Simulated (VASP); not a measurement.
# HgSe (Tiemannite): input slips in a relaxation and what they do, part 2 of 2

Aim: see how common mistakes in a VASP relaxation show up, on HgSe (Tiemannite). The starting structure is a measured crystal structure from the Crystallography Open Database.

VASP 6.6.1.

Results so far: reference 29.03 Å³ an atom; the cell held fixed (ISIF = 2) 28.15 Å³ an atom.

### Step 5. Relaxation with too few electronic steps (continued)

Level of this step: PBEsol; plane waves and PAW (Hg, Se) (VASP).

From OUTCAR (step 5):

```text
  Total        0.0299614      0.0299614      0.0299614      0.0000000     -0.0000000      0.0000000
  in kB        0.8281379      0.8281379      0.8281379      0.0000000     -0.0000000      0.0000000
  external PRESSURE =       0.8281379 kB  Pullay stress =       0.0000000 kB

 POSITION                                       TOTAL-FORCE (eV/Angst)
 -----------------------------------------------------------------------------------
      0.00000      0.00000      0.00000        -0.000000     -0.000000     -0.000000
      4.60756      4.60756      4.60756         0.000000      0.000000      0.000000
 -----------------------------------------------------------------------------------
    total drift:                               -0.000000     -0.000000     -0.000000

  FREE ENERGIE OF THE ION-ELECTRON SYSTEM (eV)
  ---------------------------------------------------
  free  energy   TOTEN  =        -4.8081372419 eV

  energy  without entropy=       -4.8083151875  energy(sigma->0) =       -4.80819656

[... 1 part as in an earlier step ...]

[... 2 further parts left out ...]
[key lines of the parts left out:]
E-fermi :   1.3290
```

Logs of long relaxations may skip ionic steps without a mark.

The relaxation used up its 30 ionic steps (NSW) before forces and stress met EDIFFG.

### Step 6. Relaxation with a k mesh far too coarse

A slip made on purpose: a k mesh far too coarse. Against step 2 the input has a 2×2×2 mesh (also changed: NELM, NCORE and KPAR).

INCAR

```
SYSTEM = HgSe
PREC = Accurate
ENCUT = 450
EDIFF = 1E-06
NELM = 60
ISMEAR = 1
SIGMA = 0.1
LREAL = .FALSE.
ALGO = Normal
GGA = PS
NBANDS = 15
LORBIT = 11
LWAVE = .FALSE.
LCHARG = .FALSE.
NCORE = 2
IBRION = 2
NSW = 50
ISIF = 3
EDIFFG = -0.01
```

POSCAR

```
HgSe
1.0
    0.0000000000      3.0420000000      3.0420000000
    3.0420000000      0.0000000000      3.0420000000
    3.0420000000      3.0420000000      0.0000000000
Hg Se
1 1
Direct
    0.0000000000      0.0000000000      0.0000000000
    0.7500000000      0.7500000000      0.7500000000
```

KPOINTS

```
Automatic mesh
0
Gamma
2 2 2
0 0 0
```

Potentials, in the order of the species: Hg and Se (PBE family, release 64).

Started as:

```
$ mpirun -np 2 vasp_std
```

The program printed:

```text
[banner, memory and clock lines left out]
running    2 mpi-ranks, on    1 nodes
[...]
[... a notice as in an earlier step ...]

 LDA part: xc-table for (Slater+PW92), standard interpolation
 POSCAR, INCAR and KPOINTS ok, starting setup
[...]
entering main loop
       N       E                     dE             d eps       ncg     rms          rms(c)
DAV:   1     0.100797181227E+03    0.10080E+03   -0.76558E+03    90   0.929E+02
DAV:   2    -0.696294329554E+00   -0.10149E+03   -0.96579E+02   104   0.241E+02
DAV:   3    -0.410532074380E+01   -0.34090E+01   -0.33966E+01   111   0.455E+01
DAV:   4    -0.411855880663E+01   -0.13238E-01   -0.13237E-01   104   0.283E+00
[...]
DAV:  11    -0.362549729656E+01   -0.56914E-04   -0.11551E-04    90   0.933E-02    0.257E-02
DAV:  12    -0.362549356024E+01    0.37363E-05   -0.11674E-05   111   0.431E-02    0.118E-02
DAV:  13    -0.362549357832E+01   -0.18084E-07   -0.82252E-07    88   0.526E-03
   1 F= -.36254936E+01 E0= -.36223823E+01  d E =-.362549E+01
[...]
2 F= -.37492646E+01 E0= -.37461532E+01  d E =-.123771E+00
 trial-energy change:   -0.123771  1 .order   -0.141428   -0.353277    0.070422
 step:   0.7927(harm=  0.8338)  dis= 0.00000  next Energy=    -3.756721 (dE=-0.131E+00)
[...]
N       E                     dE             d eps       ncg     rms          rms(c)
DAV:   1    -0.392544249141E+01   -0.17618E+00   -0.32837E+00    90   0.185E+01    0.280E+00
DAV:   2    -0.377158133557E+01    0.15386E+00   -0.38414E-01    90   0.766E+00    0.921E-01
DAV:   3    -0.375765452866E+01    0.13927E-01   -0.36778E-02    97   0.155E+00    0.851E-01
DAV:   4    -0.375618567363E+01    0.14689E-02   -0.33374E-03    90   0.383E-01    0.156E-01
DAV:   5    -0.375614485223E+01    0.40821E-04   -0.52349E-04   104   0.261E-01    0.976E-02
DAV:   6    -0.375616347877E+01   -0.18627E-04   -0.82422E-05    90   0.975E-02    0.151E-02
DAV:   7    -0.375616604943E+01   -0.25707E-05   -0.18416E-06    96   0.121E-02    0.701E-03
DAV:   8    -0.375616835811E+01   -0.23087E-05   -0.21480E-06    90   0.103E-02    0.160E-03
DAV:   9    -0.375616842123E+01   -0.63120E-07   -0.55020E-08    59   0.203E-03
   3 F= -.37561684E+01 E0= -.37530571E+01  d E =-.130675E+00
[...]
reached required accuracy - stopping structural energy minimisation
```

The job ended after 8.2 s (2 MPI ranks of Intel Xeon 6975P-C (Granite Rapids), shared host; peak memory 0.26 GiB).

From OUTCAR (step 6):

```text
  Total        0.0121357      0.0121357      0.0121357      0.0000000      0.0000000     -0.0000000
  in kB        0.3050377      0.3050377      0.3050377      0.0000000      0.0000000     -0.0000000
  external PRESSURE =       0.3050377 kB  Pullay stress =       0.0000000 kB

 POSITION                                       TOTAL-FORCE (eV/Angst)
 -----------------------------------------------------------------------------------
      0.00000      0.00000      0.00000         0.000000      0.000000     -0.000000
      4.75578      4.75578      4.75578        -0.000000     -0.000000      0.000000
 -----------------------------------------------------------------------------------
    total drift:                               -0.000000     -0.000000     -0.000000

  FREE ENERGIE OF THE ION-ELECTRON SYSTEM (eV)
  ---------------------------------------------------
  free  energy   TOTEN  =        -3.7561684212 eV

  energy  without entropy=       -3.7468344464  energy(sigma->0) =       -3.75305710

[... 1 part as in an earlier step ...]

[... 3 further parts left out ...]
[key lines of the parts left out:]
E-fermi :   0.7226
```

With a k mesh far too coarse the cell ends at 31.871 Å³ an atom, +9.80 % from the reference; the bulk modulus is 36.9 GPa against 51.4 GPa.

### Step 7. The runs compared

```csv
run,ended,volume (Å³/atom),change (%),bulk modulus (GPa),pressure left (GPa),core minutes
reference,converged,29.025,-,51.4,-0.02,1.21
the cell held fixed (ISIF = 2),converged,28.15,-3.02,-,1.68,0.453
a functional's name that the tag doesn't take,stopped by VASP,-,-,-,-,0.107
too few electronic steps,not converged,-,-,-,-,3.23
a k mesh far too coarse,converged,31.871,9.8,36.9,0.03,0.273
```

Core minutes are wall time times ranks, summed over the relaxations behind a row (those for a bulk modulus apart), on shared hosts.

### Step 8. Results

```
volume of the reference                                      : 29.03 Å³/atom
volume against the reference, the cell held fixed (ISIF = 2) : -3.02 %
volume against the reference, a k mesh far too coarse        : +9.80 %
run with a functional's name that the tag doesn't take       : stopped by VASP
run with too few electronic steps                            : not converged
```

VASP stopped by itself in the run with a functional's name that the tag doesn't take. The run with too few electronic steps didn't converge. Finished, but with signs in the output that stand out against the reference: the cell held fixed (ISIF = 2), with the volume kept at the input's, -3.0 % from the reference (signs: a stress of up to 1.7 GPa); a k mesh far too coarse, with the volume changed by +9.8 % (signs: 6.3 GPa at the first ionic step (of the first relaxations, not shown; reference: 1.7 GPa)). The reference was restarted once and the runs with a slip weren't, so their cells may not have settled fully. Further runs on this material are not shown.

[Lines on the potential files, build, host, timing and source positions are cut from VASP's logs without a mark.]

[Logs are printed without paths, hosts, clocks, repeated set-up lines and the standing remarks that a program may print on its own settings, such as how far it seeks lower states.]

[Hosts, paths, dates, database ids (printed as entryN), source tags and the programs' standing remarks are cut or masked in the printed files.]
